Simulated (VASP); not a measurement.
# VCrO4 (a cell with a defect) in VASP: relaxation of the atoms with PBEsol+U

Aim: the relaxation of the atoms of VCrO4 (a cell with a defect) with PBEsol+U.

All numbers are computed with VASP 6.6.1; they aren't measurements. Logs are shortened: lines on timing, memory, paths and dates and some standing lists are left out, and cuts for length are marked.

**1. The cell of the first run**

The cell holds a defect, 48 atoms: a = 10.245 Å, b = 8.210 Å, c = 9.968 Å, α = 67.81°, β = 47.90°, γ = 64.28°.

**2. Relaxation of the atoms, PBEsol+U, collinear spin, ferrimagnetic start**

Input file INCAR:

```
SYSTEM = VCrO4
  PREC = Accurate
  ENCUT = 520
  EDIFF = 1E-6
  ISMEAR = 0
  SIGMA = 0.01
  LREAL = Auto
  LASPH = .True.
  NELM = 150
  ALGO = Normal
  ISIF = 2
  LWAVE = .False.
  LCHARG = .False.
  ISPIN = 2
  MAGMOM = 0 0 0 0 0 0 0 0 3 3 3 4 -3 -3 -3 -3 0 0 0 0 0 0 0 0 0 0 0 0 0 0 0 0 0 0 0 0 0 0 0 0 0 0 0 0 0 0 0 0
  LORBIT = 11
  NUPDOWN = 1.0
  LMAXMIX = 4
  LDAU = .True.
  LDAUTYPE = 2
  LDAUL = 2 2 -1
  LDAUU = 4 4 0
  LDAUJ = 0 0 0
  LDAUPRINT = 1
  GGA = PS
  IBRION = 2
  NSW = 80
  EDIFFG = -0.025
  NELECT = 393.0
  NCORE = 4
```

Input file KPOINTS:

```
Automatic mesh
0
Gamma
  1 1 1
  0 0 0
```

Input file POSCAR:

```
VCrO4
1.0
    0.0000000000      8.2741084100      6.0410801900
    5.5593697300     -0.0000002300      6.0410805100
    5.5593697300      8.2741086400     -0.0000003200
V Cr O
8 8 32
Direct
    0.0527600000      0.6972400000      0.3027600000
    0.0527600000      0.6972400000      0.8027600000
    0.5527600000      0.1972400000      0.3027600000
    0.5527600000      0.1972400000      0.8027600000
    0.4472400000      0.8027600000      0.1972400000
    0.4472400000      0.8027600000      0.6972400000
    0.9472400000      0.3027600000      0.1972400000
    0.9472400000      0.3027600000      0.6972400000
    0.0000000000      0.0000000000      0.0000000000
    0.0000000000      0.0000000000      0.5000000000
    0.5000000000      0.5000000000      0.0000000000
    0.5000000000      0.5000000000      0.5000000000
    0.2500000000      0.2500000000      0.2500000000
    0.2500000000      0.2500000000      0.7500000000
    0.7500000000      0.7500000000      0.2500000000
    0.7500000000      0.7500000000      0.7500000000
    0.2532510000      0.9967480000      0.2685160000
    0.2532510000      0.9967480000      0.7685160000
    0.7684030000      0.4966610000      0.2545730000
    0.7532510000      0.4967480000      0.7685160000
    0.2467490000      0.5032520000      0.2314840000
    0.2315970000      0.5033390000      0.7454270000
    0.7467490000      0.0032520000      0.2314840000
    0.7467490000      0.0032520000      0.7314840000
    0.4803640000      0.2545730000      0.4966610000
    0.4814850000      0.2685160000      0.9967480000
    0.9814850000      0.7685160000      0.4967480000
    0.9814850000      0.7685160000      0.9967480000
    0.0185150000      0.2314840000      0.0032520000
    0.0185150000      0.2314840000      0.5032520000
    0.5185150000      0.7314840000      0.0032520000
    0.5196360000      0.7454270000      0.5033390000
    0.1168950000      0.3528680000      0.1471320000
    0.1168950000      0.3528680000      0.6471320000
    0.6168950000      0.8528680000      0.1471320000
    0.6168950000      0.8528680000      0.6471320000
    0.1028680000      0.8668950000      0.1331050000
    0.1028680000      0.8668950000      0.6331050000
    0.6028680000      0.3668950000      0.1331050000
    0.6092090000      0.3587330000      0.6412670000
    0.3831050000      0.1471320000      0.3528680000
    0.3831050000      0.1471320000      0.8528680000
    0.8831050000      0.6471320000      0.3528680000
    0.8831050000      0.6471320000      0.8528680000
    0.3907910000      0.6412670000      0.3587330000
    0.3971320000      0.6331050000      0.8668950000
    0.8971320000      0.1331050000      0.3668950000
    0.8971320000      0.1331050000      0.8668950000
```

Potentials or basis: VASP PAW PBE potentials, release 64 (V_sv, Cr_pv, O).

On the command line:

```
$ cat potpaw_PBE.64/V_sv/POTCAR potpaw_PBE.64/Cr_pv/POTCAR potpaw_PBE.64/O/POTCAR > POTCAR
$ mpirun -np 4 vasp_gam > vasp.out
```

OUTCAR:

```text
SYSTEM = VCrO4
   PREC = Accurate
   ENCUT = 520
   EDIFF = 1E-6
   ISMEAR = 0
   LREAL = Auto
   LASPH = .True.
   NELM = 150
   ISIF = 2
   ISPIN = 2
   LORBIT = 11
   NUPDOWN = 1.0
   GGA = PS
   IBRION = 2
   NSW = 80
   EDIFFG = -0.025
   NELECT = 393.0

 ion  position               nearest neighbor table
   1  0.053  0.697  0.303-  43 1.66  37 1.66  27 1.79  21 1.79
   2  0.053  0.697  0.803-  44 1.66  38 1.66  22 1.72  28 1.79
   3  0.553  0.197  0.303-  41 1.66  39 1.66  25 1.72  23 1.79
   4  0.553  0.197  0.803-  40 1.58  42 1.66  26 1.79  24 1.79
   5  0.447  0.803  0.197-  45 1.58  35 1.66  31 1.79  17 1.79
   6  0.447  0.803  0.697-  36 1.66  46 1.66  32 1.72  18 1.79
   7  0.947  0.303  0.197-  33 1.66  47 1.66  19 1.72  29 1.79
   8  0.947  0.303  0.697-  34 1.66  48 1.66  30 1.79  20 1.79
   9  0.000  0.000  0.000-  37 1.96  48 1.96  18 2.00  23 2.00  28 2.00  29 2.00  14 3.02  15 3.02
[... 33 lines left out ...]
  35  0.617  0.853  0.147-   5 1.66  15 1.96
  36  0.617  0.853  0.647-   6 1.66  16 1.96
  37  0.103  0.867  0.133-   1 1.66   9 1.96
  38  0.103  0.867  0.633-   2 1.66  10 1.96
[... 8 lines left out ...]
  47  0.897  0.133  0.367-   7 1.66  10 1.96
  48  0.897  0.133  0.867-   8 1.66   9 1.96

  LATTYP: Found a face centered orthorhombic cell.
 ALAT       =    11.1187394600
 B/A-ratio  =     1.0866484518
 C/A-ratio  =     1.4883177486

  Lattice vectors:

 A1 = (   0.0000000000,   8.2741088700,  -6.0410808300)
 A2 = (   5.5593697300,   8.2741086400,  -0.0000003200)
 A3 = (   5.5593697300,   0.0000002300,  -6.0410805100)

Analysis of symmetry for initial positions (statically):
=====================================================================
 Subroutine PRICEL returns:
 Original cell was already a primitive cell.

 Routine SETGRP: Setting up the symmetry group for a
 face centered orthorhombic supercell.

 Subroutine GETGRP returns: Found  4 space group operations
 (whereof  4 operations were pure point group operations)
 out of a pool of  8 trial point group operations.

The static configuration has the point symmetry C_2h.

Analysis of symmetry for dynamics (positions and initial velocities):
=====================================================================
 Subroutine PRICEL returns:
 Original cell was already a primitive cell.

 Routine SETGRP: Setting up the symmetry group for a
 face centered orthorhombic supercell.

 Subroutine GETGRP returns: Found  4 space group operations
 (whereof  4 operations were pure point group operations)
 out of a pool of  8 trial point group operations.

The dynamic configuration has the point symmetry C_2h.

Analysis of structural, dynamic, and magnetic symmetry:
=====================================================================
 Subroutine PRICEL returns:
 Original cell was already a primitive cell.

 Routine SETGRP: Setting up the symmetry group for a
 face centered orthorhombic supercell.

 Subroutine GETGRP returns: Found  4 space group operations
 (whereof  4 operations were pure point group operations)
 out of a pool of  8 trial point group operations.

The overall configuration has the point symmetry C_2h.

 Subroutine INISYM returns: Found  4 space group operations
 (whereof  4 operations are pure point group operations),
 and found     1 'primitive' translations

----------------------------------------------------------------------------------------

                                     Primitive cell

  volume of cell :     555.7653

  direct lattice vectors                    reciprocal lattice vectors
     0.000000000  8.274108410  6.041080190    -0.089938253  0.060429473  0.082766653
     5.559369730 -0.000000230  6.041080510     0.089938253 -0.060429467  0.082766648
     5.559369730  8.274108640 -0.000000320     0.089938253  0.060429467 -0.082766648

  length of vectors
    10.244780127  8.209826157  9.968323108     0.136348558  0.136348553  0.136348553

  position of ions in fractional coordinates (direct lattice)
     0.052760000  0.697240000  0.302760000
     0.052760000  0.697240000  0.802760000
[... 153 lines left out ...]
   POTIM  = 0.5000    time-step for ionic-motion
   TEBEG  =    0.0;   TEEND  =   0.0 temperature during run
   PSTRESS=    0.0 pullay stress
   NELECT =     393.0000    total number of electrons
   NUPDOWN=       1.0000    fix difference up-down
   EMIN   =  10.00;   EMAX   =-10.00  energy-range for DOS
   EFERMI =   0.00;   METHOD = LEGACY
   ISMEAR =     0;   SIGMA  =   0.01  broadening in eV -4-tet -1-fermi 0-gaus
   EFERMI_NEDOS =   21; number of points for ismear=-14 and -15
   IALGO  =     38    algorithm
   IMIX   =      4    mixing-type and parameters
     AMIX     =   0.40;   BMIX     =  1.00
     AMIX_MAG =   1.60;   BMIX_MAG =  1.00
  volume/ion in A,a.u.               =      11.58        78.14
  Fermi-wavevector in a.u.,A,eV,Ry     =   1.458507  2.756179 28.942898  2.127243
  Thomas-Fermi vector in A             =   2.575183
[... 9 lines left out ...]
   LEPSILON=     F    determine dielectric tensor
   LRPA    =     F    only Hartree local field effects (RPA)
 conjugate gradient relaxation of ions
 spin polarized calculation
 Gauss-broadening in eV      SIGMA  =   0.01
  energy-cutoff  :      520.00
  volume of cell :      555.77
 maximum number of plane-waves:      7501
 NGX is ok and might be reduce to    70
   NGX = 39   NGY = 31   NGZ = 37

--------------------------------------- Ionic step        1  -------------------------------------------

 number of electron     393.0000047 magnetization       0.9999999

 Free energy of the ion-electron system (eV)
  ---------------------------------------------------
  ext. energy  EPLUGINS =         0.00000000
  ---------------------------------------------------
  free energy    TOTEN  =      -371.80191390 eV

  energy without entropy =     -371.80191390  energy(sigma->0) =     -371.80191390

------------------------ aborting loop because EDIFF is reached ----------------------------------------

  FORCE on cell =-STRESS in cart. coord.  units (eV):
  Direction    XX          YY          ZZ          XY          YZ          ZX
  --------------------------------------------------------------------------------------
  -------------------------------------------------------------------------------------
  Total       29.9242033     30.3230043     41.0539852     -0.0000000     -3.5160100     -0.0000000
  in kB       86.2664216     87.4160972    118.3517018     -0.0000000    -10.1360626     -0.0000000
  external PRESSURE =      97.3447402 kB  Pullay stress =       0.0000000 kB
[... 227 lines left out ...]
  FREE ENERGIE OF THE ION-ELECTRON SYSTEM (eV)
  ---------------------------------------------------
  free  energy   TOTEN  =      -372.3006257474 eV

  energy  without entropy=     -372.3006257474  energy(sigma->0) =     -372.30062575

[... ionic steps 4 to 20 ...]

--------------------------------------- Ionic step       21  -------------------------------------------

 number of electron     393.0000020 magnetization       1.0000001

------------------------ aborting loop because EDIFF is reached ----------------------------------------
[... 687 lines left out ...]
--------------------------------------- Ionic step       23  -------------------------------------------

 number of electron     393.0000019 magnetization       1.0000001

 Free energy of the ion-electron system (eV)
  ---------------------------------------------------
  ext. energy  EPLUGINS =         0.00000000
  ---------------------------------------------------
  free energy    TOTEN  =      -372.58498603 eV

  energy without entropy =     -372.58498603  energy(sigma->0) =     -372.58498603

 E-fermi :   2.8484     XC(G=0): -10.9391

 val. band max:        5.0448401980   @ k =   0.0000   0.0000   0.0000
 cond. band min:       5.4681909770   @ k =   0.0000   0.0000   0.0000
 fundamental gap:      0.4233507790
 Fermi energy:         5.1412626982

 spin component 1

 k-point     1 :       0.0000    0.0000    0.0000
  band No.  band energies     occupation
      1     -61.7634      1.00000
      2     -61.7632      1.00000
      3     -61.7149      1.00000
      4     -61.7148      1.00000
      5     -61.7147      1.00000
      6     -61.7145      1.00000
[... 200 lines left out ...]
    207       5.9841      0.00000
    208       6.0420      0.00000
 Fermi energy:         2.8483809679

 spin component 2

 k-point     1 :       0.0000    0.0000    0.0000
  band No.  band energies     occupation
      1     -61.7236      1.00000
      2     -61.7235      1.00000
      3     -61.6767      1.00000
      4     -61.6766      1.00000
      5     -61.6765      1.00000
      6     -61.6764      1.00000
[... 200 lines left out ...]
    207       6.1310      0.00000
    208       6.1579      0.00000
 [bands above 208 left out]

------------------------ aborting loop because EDIFF is reached ----------------------------------------

  FORCE on cell =-STRESS in cart. coord.  units (eV):
  Direction    XX          YY          ZZ          XY          YZ          ZX
  --------------------------------------------------------------------------------------
  -------------------------------------------------------------------------------------
  Total       22.7832053     15.7692960     17.4542180     -0.0000000      0.5529868     -0.0000000
  in kB       65.6801309     45.4602157     50.3175610     -0.0000000      1.5941674     -0.0000000
  external PRESSURE =      53.8193025 kB  Pullay stress =       0.0000000 kB
[... 63 lines left out ...]
  FREE ENERGIE OF THE ION-ELECTRON SYSTEM (eV)
  ---------------------------------------------------
  free  energy   TOTEN  =      -372.5849860267 eV

  energy  without entropy=     -372.5849860267  energy(sigma->0) =     -372.58498603

 reached required accuracy - stopping structural energy minimisation

 total charge

# of ion       s       p       d       tot
------------------------------------------
    1        2.411   6.443   3.181  12.035
    2        2.411   6.442   3.175  12.029
    3        2.411   6.442   3.175  12.029
    4        2.402   6.430   3.187  12.019
    5        2.402   6.430   3.187  12.019
    6        2.411   6.442   3.175  12.029
[... 40 lines left out ...]
   47        1.583   3.434   0.000   5.017
   48        1.584   3.434   0.000   5.018
--------------------------------------------------
tot         71.903 213.059  57.261 342.223

 magnetization (x)

# of ion       s       p       d       tot
------------------------------------------
    1        0.000   0.000   0.037   0.038
    2        0.000   0.000   0.036   0.036
    3        0.000   0.000   0.036   0.036
    4        0.002   0.002   0.219   0.223
    5        0.002   0.002   0.219   0.223
    6        0.000   0.000   0.036   0.036
[... 40 lines left out ...]
   47       -0.002  -0.034   0.000  -0.035
   48       -0.001  -0.038   0.000  -0.039
--------------------------------------------------
tot          0.024  -0.285   1.226   0.965
```

It took 56 min on 4 MPI ranks of Intel Xeon Platinum 8259CL at 2.50GHz (Skylake/Cascade Lake), shared host; peak memory 0.4 GiB.

Results:

- Free energy: -372.5850 eV
- Energy gained by relaxing: 16.3 meV/atom
- Ionic steps: 23
- Largest force after relaxing: 0.014 eV/Å
- Net moment: 1.00 μB per cell
- Site moments: V +0.04, +0.22 (each value once); Cr +2.93, +2.92, +3.31, -2.88, -2.86 (each value once); O -0.01, -0.00, +0.03, +0.02, -0.04, -0.08 (each value once) μB
- Valence electrons inside the program's atomic spheres: V 12.04, 12.03, 12.02 (each value once); Cr 10.61, 10.58, 10.62 (each value once); O 5.05, 5.02, 5.00 (each value once)

Forces in eV/Å, atoms in the order of the input:
```
V    0.000  0.012  0.006
V    0.005 -0.008  0.006
V   -0.005 -0.008  0.006
V    0.000 -0.014 -0.001
V    0.000  0.014  0.001
V    0.005  0.008 -0.006
V   -0.005  0.008 -0.006
V    0.000 -0.012 -0.006
Cr   0.000  0.000  0.000
Cr   0.000  0.000  0.000
Cr   0.000  0.000  0.000
Cr   0.000  0.000  0.000
Cr  -0.001  0.000  0.000
Cr   0.000 -0.003  0.009
Cr   0.000  0.003 -0.009
Cr   0.001  0.000  0.000
O   -0.001  0.002 -0.003
O   -0.011  0.008 -0.002
O   -0.001  0.002  0.000
O   -0.006  0.001 -0.006
O    0.006 -0.001  0.006
O    0.001 -0.002  0.000
O    0.011 -0.008  0.002
O    0.001 -0.002  0.003
O   -0.001 -0.002  0.000
O   -0.001 -0.002  0.003
O   -0.006 -0.001  0.006
O   -0.011 -0.008  0.002
O    0.011  0.008 -0.002
O    0.006  0.001 -0.006
O    0.001  0.002 -0.003
O    0.001  0.002  0.000
O    0.004 -0.002 -0.006
O    0.000  0.001  0.000
O    0.000 -0.001 -0.004
O   -0.004 -0.002 -0.006
O    0.000  0.002  0.010
O    0.004  0.011 -0.004
O   -0.004  0.011 -0.004
O    0.000  0.004  0.000
O    0.004  0.002  0.006
O    0.000  0.001  0.004
O    0.000 -0.001  0.000
O   -0.004  0.002  0.006
O    0.000 -0.004  0.000
O    0.004 -0.011  0.004
O   -0.004 -0.011  0.004
O    0.000 -0.002 -0.010
```

The path:
```csv
step,energy change (eV),largest force (eV/Å),pressure (GPa)
1,0.0000,4.1448,9.73
2,1.6464,5.8477,3.44
3,-0.4987,1.7197,7.12
4,-0.5046,1.4626,7.30
5,-0.4671,1.6662,4.84
6,-0.6603,0.7690,6.04
7,-0.6960,1.3003,6.35
8,-0.7140,0.5413,6.23
9,-0.7577,0.3567,5.90
10,-0.7609,0.4447,5.79
11,-0.7688,0.5265,5.39
12,-0.7744,0.1602,5.54
13,-0.7789,0.1445,5.44
14,-0.7790,0.1335,5.44
15,-0.7813,0.0936,5.37
16,-0.7813,0.0868,5.37
17,-0.7823,0.0609,5.38
18,-0.7823,0.0547,5.39
19,-0.7827,0.0282,5.41
20,-0.7827,0.0287,5.41
21,-0.7829,0.0293,5.40
22,-0.7829,0.0344,5.39
23,-0.7831,0.0140,5.38
```

Final structure:
```yaml
crystal:
  lattice:
    - [0.00000, 8.27411, 6.04108]
    - [5.55937, 0.00000, 6.04108]
    - [5.55937, 8.27411, 0.00000]
  atoms:
    - { symbol: V, position: [0.05407, 0.69692, 0.30308] }
    - { symbol: V, position: [0.05200, 0.69664, 0.80395] }
    - { symbol: V, position: [0.55259, 0.19605, 0.30336] }
    - { symbol: V, position: [0.55401, 0.19465, 0.80535] }
    - { symbol: V, position: [0.44599, 0.80535, 0.19465] }
    - { symbol: V, position: [0.44741, 0.80395, 0.69664] }
    - { symbol: V, position: [0.94800, 0.30336, 0.19605] }
    - { symbol: V, position: [0.94593, 0.30308, 0.69692] }
    - { symbol: Cr, position: [0.00000, 0.00000, 0.00000] }
    - { symbol: Cr, position: [0.00000, 0.00000, 0.50000] }
    - { symbol: Cr, position: [0.50000, 0.50000, 0.00000] }
    - { symbol: Cr, position: [0.50000, 0.50000, 0.50000] }
    - { symbol: Cr, position: [0.24994, 0.25006, 0.25006] }
    - { symbol: Cr, position: [0.24990, 0.24980, 0.75020] }
    - { symbol: Cr, position: [0.75010, 0.75020, 0.24980] }
    - { symbol: Cr, position: [0.75006, 0.74994, 0.74994] }
    - { symbol: O, position: [0.25004, 0.00060, 0.26705] }
    - { symbol: O, position: [0.25169, 0.99771, 0.76742] }
    - { symbol: O, position: [0.75648, 0.49769, 0.26396] }
    - { symbol: O, position: [0.75223, 0.49769, 0.76712] }
    - { symbol: O, position: [0.24777, 0.50231, 0.23288] }
    - { symbol: O, position: [0.24352, 0.50231, 0.73604] }
    - { symbol: O, position: [0.74831, 0.00229, 0.23258] }
    - { symbol: O, position: [0.74996, 0.99940, 0.73295] }
    - { symbol: O, position: [0.48187, 0.26396, 0.49769] }
    - { symbol: O, position: [0.48232, 0.26705, 0.00060] }
    - { symbol: O, position: [0.98296, 0.76712, 0.49769] }
    - { symbol: O, position: [0.98318, 0.76742, 0.99771] }
    - { symbol: O, position: [0.01682, 0.23258, 0.00229] }
    - { symbol: O, position: [0.01704, 0.23288, 0.50231] }
    - { symbol: O, position: [0.51768, 0.73295, 0.99940] }
    - { symbol: O, position: [0.51813, 0.73604, 0.50231] }
    - { symbol: O, position: [0.11929, 0.35549, 0.14455] }
    - { symbol: O, position: [0.11718, 0.35470, 0.64530] }
    - { symbol: O, position: [0.61945, 0.85257, 0.14743] }
    - { symbol: O, position: [0.61933, 0.85545, 0.64451] }
    - { symbol: O, position: [0.10552, 0.86850, 0.13150] }
    - { symbol: O, position: [0.10680, 0.86696, 0.63056] }
    - { symbol: O, position: [0.60432, 0.36944, 0.13304] }
    - { symbol: O, position: [0.61118, 0.36466, 0.63534] }
    - { symbol: O, position: [0.38067, 0.14455, 0.35549] }
    - { symbol: O, position: [0.38055, 0.14743, 0.85257] }
    - { symbol: O, position: [0.88282, 0.64530, 0.35470] }
    - { symbol: O, position: [0.88071, 0.64451, 0.85545] }
    - { symbol: O, position: [0.38882, 0.63534, 0.36466] }
    - { symbol: O, position: [0.39568, 0.63056, 0.86696] }
    - { symbol: O, position: [0.89320, 0.13304, 0.36944] }
    - { symbol: O, position: [0.89448, 0.13150, 0.86850] }
```

Eigenvalues of the final occupation matrices:
```tsv
site	spin	trace	eigenvalues
site 1 d	1	1.63	0.24 0.25 0.33 0.37 0.44
site 1 d	2	1.60	0.23 0.24 0.33 0.36 0.44
site 2 d	1	1.63	0.24 0.25 0.33 0.37 0.44
site 2 d	2	1.59	0.23 0.24 0.33 0.36 0.44
site 3 d	1	1.63	0.24 0.25 0.33 0.37 0.44
site 3 d	2	1.59	0.23 0.24 0.33 0.36 0.44
site 4 d	1	1.73	0.24 0.30 0.32 0.41 0.46
site 4 d	2	1.51	0.20 0.22 0.31 0.35 0.43
site 5 d	1	1.73	0.24 0.30 0.32 0.41 0.46
site 5 d	2	1.51	0.20 0.22 0.31 0.35 0.43
site 6 d	1	1.63	0.24 0.25 0.33 0.37 0.44
site 6 d	2	1.59	0.23 0.24 0.33 0.36 0.44
```

Caveat: the k points lie up to 0.86 Å⁻¹ apart; the cell carries a net charge on a neutralising background, which shifts energy and pressure; the cell is charged against a uniform background, so pressure and absolute levels hang on convention; the PAW data sets were made with another functional, which shifts forces and pressure a little; the total moment is fixed, so each spin has its own Fermi level. The state reached can hang on the start; a lower one may exist.
